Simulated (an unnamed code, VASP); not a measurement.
# TiO2 (Anatase) in two plane-wave programs

Aim: how closely do two programs agree when they are given the same cell, functional and k mesh? The cell is taken from a series of runs on this material, whose earlier steps may have relaxed, scaled, displaced or heated it; both programs get it as it stands.

Method: plane waves, with VASP 6.6.1 beside it; PBEsol, in the unnamed code.

**1. The starting structure**

Symmetry: I4_1/amd, No. 141, tetragonal system. Conventional cell: a = 3.770 Å, b = 3.770 Å, c = 9.555 Å, α = 90.00°, β = 90.00°, γ = 90.00°. Nearest to Ti lie 6 O at 1.93 to 1.98 Å. Nearest to O lie 3 Ti at 1.93 to 1.98 Å. Farther neighbours and most contacts between anions are not listed.

**2. VASP: relaxation of cell and atoms, PBEsol**

The relaxed volume is the usual yardstick between codes: in a stiff, nearly cubic crystal its relative difference is about their pressure difference at one cell divided by the bulk modulus.

Lines of VASP's logs that name or quote its potential files are left out.

Contents of INCAR:

```
SYSTEM = TiO2
PREC = Accurate
ENCUT = 600
EDIFF = 1E-07
NELM = 120
ISMEAR = 0
SIGMA = 0.01
LREAL = .FALSE.
ALGO = Normal
GGA = PS
NBANDS = 30
LASPH = .TRUE.
LORBIT = 11
LWAVE = .FALSE.
LCHARG = .FALSE.
ISIF = 3
IBRION = 2
NSW = 80
EDIFFG = -0.005
GGA_COMPAT = .FALSE.
NELMIN = 4
EFERMI = MIDGAP
KPAR = 2
```

Contents of POSCAR:

```
TiO2
1.0
   -1.8849170000      1.8849170000      4.7776330000
    1.8849170000     -1.8849170000      4.7776330000
    1.8849170000      1.8849170000     -4.7776330000
Ti O
2 4
Direct
    0.0000000000      0.0000000000      0.0000000000
    0.7499999477      0.2499999477      0.5000000000
    0.2074839152      0.2074839152      0.0000000000
    0.9574839675      0.4574839675      0.5000000000
    0.5425160325      0.0425160325      0.5000000000
    0.7925159802      0.7925159802      0.0000000000
```

Contents of KPOINTS:

```
Automatic mesh
0
Gamma
8 8 8
0 0 0
```

Potentials, in the order of the species: Ti_sv and O (PBE family, release 64).

The run is started by

```console
mpirun -np 2 vasp_std
```

Numbers of over 12 decimals in the logs are rounded to 6 here.

What it wrote:

```text
[banner, memory and clock lines left out]
running    2 mpi-ranks, on    1 nodes
 distrk:  each k-point on    1 cores,    2 groups
 distr:  one band on    1 cores,    1 groups

 POSCAR found type information on POSCAR TiO
 POSCAR found :  2 types and       6 ions
|                                                                             |
|               ----> ADVICE to this user running VASP <----                  |
|                                                                             |
|     You enforced a specific xc type in the INCAR file but a different       |
|     [... a line on the potential file left out ...]
|     I HOPE YOU KNOW WHAT YOU ARE DOING!                                     |
|                                                                             |

 LDA part: xc-table for (Slater+PW92), standard interpolation
 POSCAR, INCAR and KPOINTS ok, starting setup
 FFT: planning ... GRIDC
 FFT: planning ... GRID_SOFT
 FFT: planning ... GRID
 WAVECAR not read
 entering main loop
       N       E                     dE             d eps       ncg     rms          rms(c)
DAV:   1     0.712550264298E+03    0.71255E+03   -0.26801E+04  3540   0.205E+03
DAV:   2     0.499763549296E+02   -0.66257E+03   -0.62915E+03  3826   0.579E+02
DAV:   3    -0.668420218724E+02   -0.11682E+03   -0.11415E+03  5220   0.216E+02
DAV:   4    -0.722596859146E+02   -0.54177E+01   -0.54101E+01  5146   0.483E+01
DAV:   5    -0.724722135388E+02   -0.21253E+00   -0.21247E+00  4806   0.759E+00    0.323E+01
DAV:   6    -0.566579765728E+02    0.15814E+02   -0.97131E+01  4588   0.966E+01    0.116E+01
DAV:   7    -0.563921775533E+02    0.26580E+00   -0.14089E+01  4532   0.307E+01    0.870E+00
DAV:   8    -0.563956382146E+02   -0.34607E-02   -0.33800E+00  4236   0.188E+01    0.406E+00
DAV:   9    -0.562206056887E+02    0.17503E+00   -0.10674E+00  4414   0.100E+01    0.102E+00
DAV:  10    -0.562314633700E+02   -0.10858E-01   -0.11220E-01  4184   0.255E+00    0.556E-01
DAV:  11    -0.562258299992E+02    0.56334E-02   -0.30328E-02  4096   0.111E+00    0.845E-02
DAV:  12    -0.562260923069E+02   -0.26231E-03   -0.24656E-03  3996   0.539E-01    0.159E-01
DAV:  13    -0.562259014094E+02    0.19090E-03   -0.55451E-04  4270   0.245E-01    0.391E-02
DAV:  14    -0.562258988608E+02    0.25486E-05   -0.10456E-04  4958   0.940E-02    0.129E-02
DAV:  15    -0.562258993671E+02   -0.50631E-06   -0.15339E-05  4782   0.381E-02    0.630E-03
DAV:  16    -0.562258993036E+02    0.63530E-07   -0.89156E-07  4028   0.948E-03
   1 F= -.56225899E+02 E0= -.56225899E+02  d E =-.562259E+02
 curvature:   0.00 expect dE= 0.000E+00 dE for cont linesearch  0.000E+00
 trial: gam= 0.00000 g(F)=  0.637E-04 g(S)=  0.858E-03 ort = 0.000E+00 (trialstep = 0.100E+01)
 search vector abs. value=  0.922E-03
 bond charge predicted
       N       E                     dE             d eps       ncg     rms          rms(c)
DAV:   1    -0.562321214799E+02   -0.62221E-02   -0.22274E-01  4412   0.496E+00    0.751E-01
DAV:   2    -0.562266761063E+02    0.54454E-02   -0.23106E-02  4028   0.144E+00    0.315E-01
DAV:   3    -0.562255144433E+02    0.11617E-02   -0.96466E-03  3684   0.617E-01    0.765E-02
DAV:   4    -0.562255521307E+02   -0.37687E-04   -0.17082E-03  4492   0.211E-01    0.678E-02
DAV:   5    -0.562255880710E+02   -0.35940E-04   -0.97709E-05  4384   0.963E-02    0.390E-02
DAV:   6    -0.562256682849E+02   -0.80214E-04   -0.15624E-04  5766   0.549E-02    0.214E-02
DAV:   7    -0.562256758954E+02   -0.76106E-05   -0.12588E-05  4412   0.245E-02    0.106E-02
DAV:   8    -0.562256774276E+02   -0.15322E-05   -0.49513E-06  5032   0.170E-02    0.189E-03
DAV:   9    -0.562256773302E+02    0.97426E-07   -0.93740E-07  4506   0.587E-03
   2 F= -.56225677E+02 E0= -.56225677E+02  d E =0.221973E-03
 trial-energy change:    0.000222  1 .order    0.000191   -0.000922    0.001303
 step:   0.3942(harm=  0.4142)  dis= 0.00035  next Energy=   -56.226079 (dE=-0.180E-03)
 bond charge predicted
       N       E                     dE             d eps       ncg     rms          rms(c)
DAV:   1    -0.562284297552E+02   -0.27523E-02   -0.81861E-02  4412   0.300E+00    0.455E-01
DAV:   2    -0.562264208073E+02    0.20089E-02   -0.84369E-03  4028   0.866E-01    0.191E-01
DAV:   3    -0.562259938776E+02    0.42693E-03   -0.35183E-03  3740   0.376E-01    0.450E-02
DAV:   4    -0.562260159330E+02   -0.22055E-04   -0.61870E-04  4420   0.123E-01    0.408E-02
DAV:   5    -0.562260307631E+02   -0.14830E-04   -0.33674E-05  4330   0.572E-02    0.237E-02
DAV:   6    -0.562260655971E+02   -0.34834E-04   -0.57434E-05  5780   0.337E-02    0.126E-02
DAV:   7    -0.562260696099E+02   -0.40127E-05   -0.46447E-06  4410   0.149E-02    0.623E-03
DAV:   8    -0.562260711304E+02   -0.15205E-05   -0.18281E-06  5062   0.103E-02    0.109E-03
DAV:   9    -0.562260714948E+02   -0.36443E-06   -0.32540E-07  3324   0.347E-03    0.686E-04
DAV:  10    -0.562260715080E+02   -0.13161E-07   -0.43548E-08  1770   0.120E-03
   3 F= -.56226072E+02 E0= -.56226072E+02  d E =-.172204E-03
 curvature:  -0.21 expect dE=-0.234E-06 dE for cont linesearch -0.829E-09
 trial: gam=-0.00086 g(F)=  0.328E-06 g(S)=  0.806E-06 ort = 0.192E-05 (trialstep = 0.879E+00)
 search vector abs. value=  0.113E-05
 reached required accuracy - stopping structural energy minimisation
```

Parts of OUTCAR (step 2):

```text
ion  position               nearest neighbor table
   1  0.000  0.000  0.000-   5 1.93   4 1.93   4 1.93   5 1.93   3 1.98   6 1.98
   2  0.750  0.250  0.500-   3 1.93   3 1.93   6 1.93   6 1.93   5 1.98   4 1.98
   3  0.207  0.207  0.000-   2 1.93   2 1.93   1 1.98
   4  0.957  0.457  0.500-   1 1.93   1 1.93   2 1.98
   5  0.543  0.043  0.500-   1 1.93   1 1.93   2 1.98
   6  0.793  0.793  0.000-   2 1.93   2 1.93   1 1.98

  LATTYP: Found a body centered tetragonal cell.
 ALAT       =     3.7698340000
 C/A-ratio  =     2.5346649216

 Subroutine GETGRP returns: Found 16 space group operations
 (whereof  8 operations were pure point group operations)

The static configuration has the point symmetry D_2d.
 The point group associated with its full space group is D_4h.

 Found     59 irreducible k-points:

   k-points           NKPTS =     59   k-points in BZ     NKDIM =     59   number of bands    NBANDS=     30

   dimension x,y,z NGX =    48 NGY =   48 NGZ =   48
   dimension x,y,z NGXF=    96 NGYF=   96 NGZF=   96

   ENCUT  =  600.0 eV  44.10 Ry    6.64 a.u.  10.93 10.93 10.93*2*pi/ulx,y,z

   NELECT =      48.0000    total number of electrons

 k-points in reciprocal lattice and weights: Automatic mesh
   0.00000000  0.00000000  0.00000000       0.002
   0.12500000  0.00000000 -0.00000000       0.016
   0.25000000  0.00000000 -0.00000000       0.016
   0.37500000  0.00000000  0.00000000       0.016
   0.50000000  0.00000000 -0.00000000       0.008
   0.12500000  0.12500000 -0.00000000       0.016
   0.25000000  0.12500000 -0.00000000       0.031
   0.37500000  0.12500000  0.00000000       0.031
   0.50000000  0.12500000 -0.00000000       0.031
[...]
-0.37500000 -0.37500000  0.37500000       0.004
   0.50000000  0.50000000  0.50000000       0.002

 average (electrostatic) potential at core
       1 -76.8892       2 -76.8892       3 -70.2853       4 -70.2853       5 -70.2853
       6 -70.2853

 E-fermi :   4.3190

 k-point     1 :       0.0000    0.0000    0.0000
  band No.  band energies     occupation
    ...
     20       2.5074      2.00000
     21       2.5132      2.00000
     22       2.5132      2.00000
     23       2.8247      2.00000
     24       2.8247      2.00000
     25       5.3795      0.00000
     26       6.1251      0.00000
     27       7.3207      0.00000
     28       7.3207      0.00000
     29       7.3437      0.00000
    ...

 k-point     2 :       0.1250    0.0000   -0.0000
  band No.  band energies     occupation
    ...
     20       2.1585      2.00000
     21       2.4101      2.00000
     22       2.5119      2.00000
     23       2.6083      2.00000
     24       2.8465      2.00000
     25       5.7442      0.00000
     26       6.1877      0.00000
     27       6.9194      0.00000
     28       7.0835      0.00000
     29       7.2722      0.00000
    ...

 k-point     3 :       0.2500    0.0000   -0.0000
  band No.  band energies     occupation
    ...
     20       1.5805      2.00000
     21       1.9234      2.00000
     22       2.4840      2.00000
     23       2.5055      2.00000
     24       2.7836      2.00000
     25       6.2511      0.00000
     26       6.5319      0.00000
     27       6.6240      0.00000
     28       6.8915      0.00000
     29       7.2008      0.00000
    ...

  Total        0.0040102      0.0040102     -0.0082502      0.0000000     -0.0000000      0.0000000
  in kB        0.0944599      0.0944599     -0.1943305      0.0000000     -0.0000000      0.0000000
  external PRESSURE =      -0.0018036 kB  Pullay stress =       0.0000000 kB

  energy-cutoff  :      600.00
  volume of cell :       68.02
      direct lattice vectors                 reciprocal lattice vectors
    -1.885969653  1.885969653  4.780831066     0.000000000  0.265115613  0.104584327
     1.885969653 -1.885969653  4.780831066     0.265115613  0.000000000  0.104584327
     1.885969653  1.885969653 -4.780831066     0.265115613  0.265115613  0.000000000

 POSITION                                       TOTAL-FORCE (eV/Angst)
 -----------------------------------------------------------------------------------
      0.00000     -0.00000      0.00000         0.000000      0.000000     -0.000000
      0.00000      1.88597      2.39042        -0.000000     -0.000000      0.000000
      0.00000      0.00000      1.98424         0.000000     -0.000000      0.001303
      0.00000      1.88597      4.37465        -0.000000      0.000000      0.001303
     -0.00000      1.88597      0.40618        -0.000000      0.000000     -0.001303
      0.00000      0.00000      7.57742         0.000000     -0.000000     -0.001303
 -----------------------------------------------------------------------------------
    total drift:                                0.000000     -0.000000      0.002027

  FREE ENERGIE OF THE ION-ELECTRON SYSTEM (eV)
  ---------------------------------------------------
  free  energy   TOTEN  =       -56.2260715080 eV

  energy  without entropy=      -56.2260715080  energy(sigma->0) =      -56.22607151

 reached required accuracy - stopping structural energy minimisation

 total charge
# of ion       s       p       d       tot
------------------------------------------
    1        2.229   6.308   1.770  10.307
    2        2.229   6.308   1.770  10.307
    3        1.564   3.491   0.000   5.055
    4        1.564   3.491   0.000   5.055
    5        1.564   3.491   0.000   5.055
    6        1.564   3.491   0.000   5.055
--------------------------------------------------
tot         10.713  26.579   3.540  40.833

[... 3 further parts left out ...]
```

CONTCAR:

```
TiO2
   1.00000000000000
    -1.8859696528831404    1.8859696528831404    4.7808310664429960
     1.8859696528831404   -1.8859696528831404    4.7808310664429960
     1.8859696528831404    1.8859696528831404   -4.7808310664429960
  Ti              O
     2     4
Direct
     0.0000000000000000    0.0000000000000000    0.0000000000000000
     0.7499999476999974    0.2499999476999974    0.5000000000000000
     0.2075201660252591    0.2075201660252591    0.0000000000000000
     0.9575202183252546    0.4575202183252546    0.5000000000000000
     0.5424797816747454    0.0424797816747383    0.5000000000000000
     0.7924797293747429    0.7924797293747429    0.0000000000000000
```

This run has no spin polarisation, so a moment on Ti, if there is one, isn't seen. The run keeps the 16 symmetry operations of its start, so it cannot find a distortion of lower symmetry.

(Part 1 of 2 ends here.)

[Lines on the potential files, build, host, timing and source positions are cut from VASP's logs without a mark.]

[Logs are printed without paths, hosts, clocks, repeated set-up lines and the standing remarks that a program may print on its own settings, such as how far it seeks lower states.]

[Hosts, paths, dates, database ids (printed as entryN), source tags and the programs' standing remarks are cut or masked in the printed files.]

[VASP runs that did not converge can be left out without a line of their own.]
